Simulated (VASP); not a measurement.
Write the native input for VASP 6.6.1 that does the following.

* Task: single point
* Functional: PBE
* Potentials or basis: VASP PAW PBE potentials, release 64 (Sr_sv, Ga_d, H)
* Cutoff: 520 eV
* k mesh: 1 × 2 × 1
* Occupations: fermi-dirac, width 0.05 eV
* Spin: no spin polarisation
* Dipole correction: no
* Further INCAR settings: LREAL = Auto; ALGO = Normal; EDIFF = 1e-07; NBANDS = 76

The structure of SrGaH5 lies in POSCAR:

```
SrGaH5
1.0
    8.7932730000      0.0000000000      0.0000000000
    0.0000000000      4.7707250000      0.0000000000
    0.0000000000      0.0000000000      8.9568340000
Sr Ga H
4 4 20
Direct
    0.4077889996      0.6411184883      0.7788689620
    0.5331575626      0.0682495847      0.3119852394
    0.0273277084      0.3015684199      0.1453973580
    1.0188242762      0.9361050993      0.8439589257
    0.3086564013      0.7777853471      0.1463351894
    0.7009676602      0.2899559291      0.7858580387
    0.1959224967      0.2157743320      0.5711393111
    0.8028182453      0.7743686756      0.4007331162
    0.8287585294      0.0573497739      0.3141623480
    0.1930339249      0.5668530464      0.6294411619
    0.6762328430      0.5778367020      0.8750301725
    0.4945030138     -0.1521571669      0.0584693207
    0.2592095116      1.0832106231      0.2183807359
    0.5765543729      0.0695282164      0.8764034256
    1.0721832474      0.0856263985      0.4816992254
   -0.0607168685      0.5632477244      0.3373178514
    0.4755225955      0.5597262471      0.2809586512
    0.5939426650      0.3521896567      0.6275208405
    0.0688139672      0.3464882172      0.9258628663
    1.0569898148      0.8660738148      0.1128523762
    0.8530725704      1.1748948011      0.7079957047
    0.2385914778      0.9107001556     -0.0169367882
    0.6488027837      0.6103265227      0.3899257260
    0.2357938847      1.0613481179      0.7253120913
    0.2647364639      0.4586933852      1.1431606302
    0.8493879355      0.2663746076     -0.0563368708
    0.3277732876      0.2599395270      0.4585437220
    0.8894526532      0.8796356948      0.5724679055
```

The cell comes from a database or a generator and needn't be the stable form of this composition.

These files were run (other wordings do the same):

INCAR

```
SYSTEM = SrGaH5
PREC = Accurate ; ENCUT = 520
EDIFF = 1E-7 ; ISMEAR = -1
SIGMA = 0.05 ; LREAL = Auto
LASPH = .True. ; NELM = 80
ALGO = Normal ; ISIF = 2
LWAVE = .False. ; LCHARG = .False.
GGA = PE ; NBANDS = 76
```

KPOINTS

```
Automatic mesh
0
Gamma
  1 2 1
  0 0 0
```

Potentials or basis: VASP PAW PBE potentials, release 64 (Sr_sv, Ga_d, H).

Launch:

```console
$ cat potpaw_PBE.64/Sr_sv/POTCAR potpaw_PBE.64/Ga_d/POTCAR potpaw_PBE.64/H/POTCAR > POTCAR
$ mpirun -np 1 vasp_std > vasp.out
```

Results of the run:

* Pressure: 3.0 GPa
* Largest force: 3.907 eV/Å
* Band gap on the k mesh: 1.60 eV, indirect (least direct gap 1.67 eV)

Caveat: the k mesh is coarse (spacing up to 0.71 Å⁻¹), so the values aren't converged; an odd mesh through Γ misses points on the zone boundary, where band edges often lie; forces of over 1 eV/Å show positions far from the minimum, so gaps and moduli don't describe the material at rest.

It took 80 s on 1 thread of Intel(R) Xeon(R) 6975P-C (Granite Rapids), with other jobs on the host, peak memory 0.42 GiB.
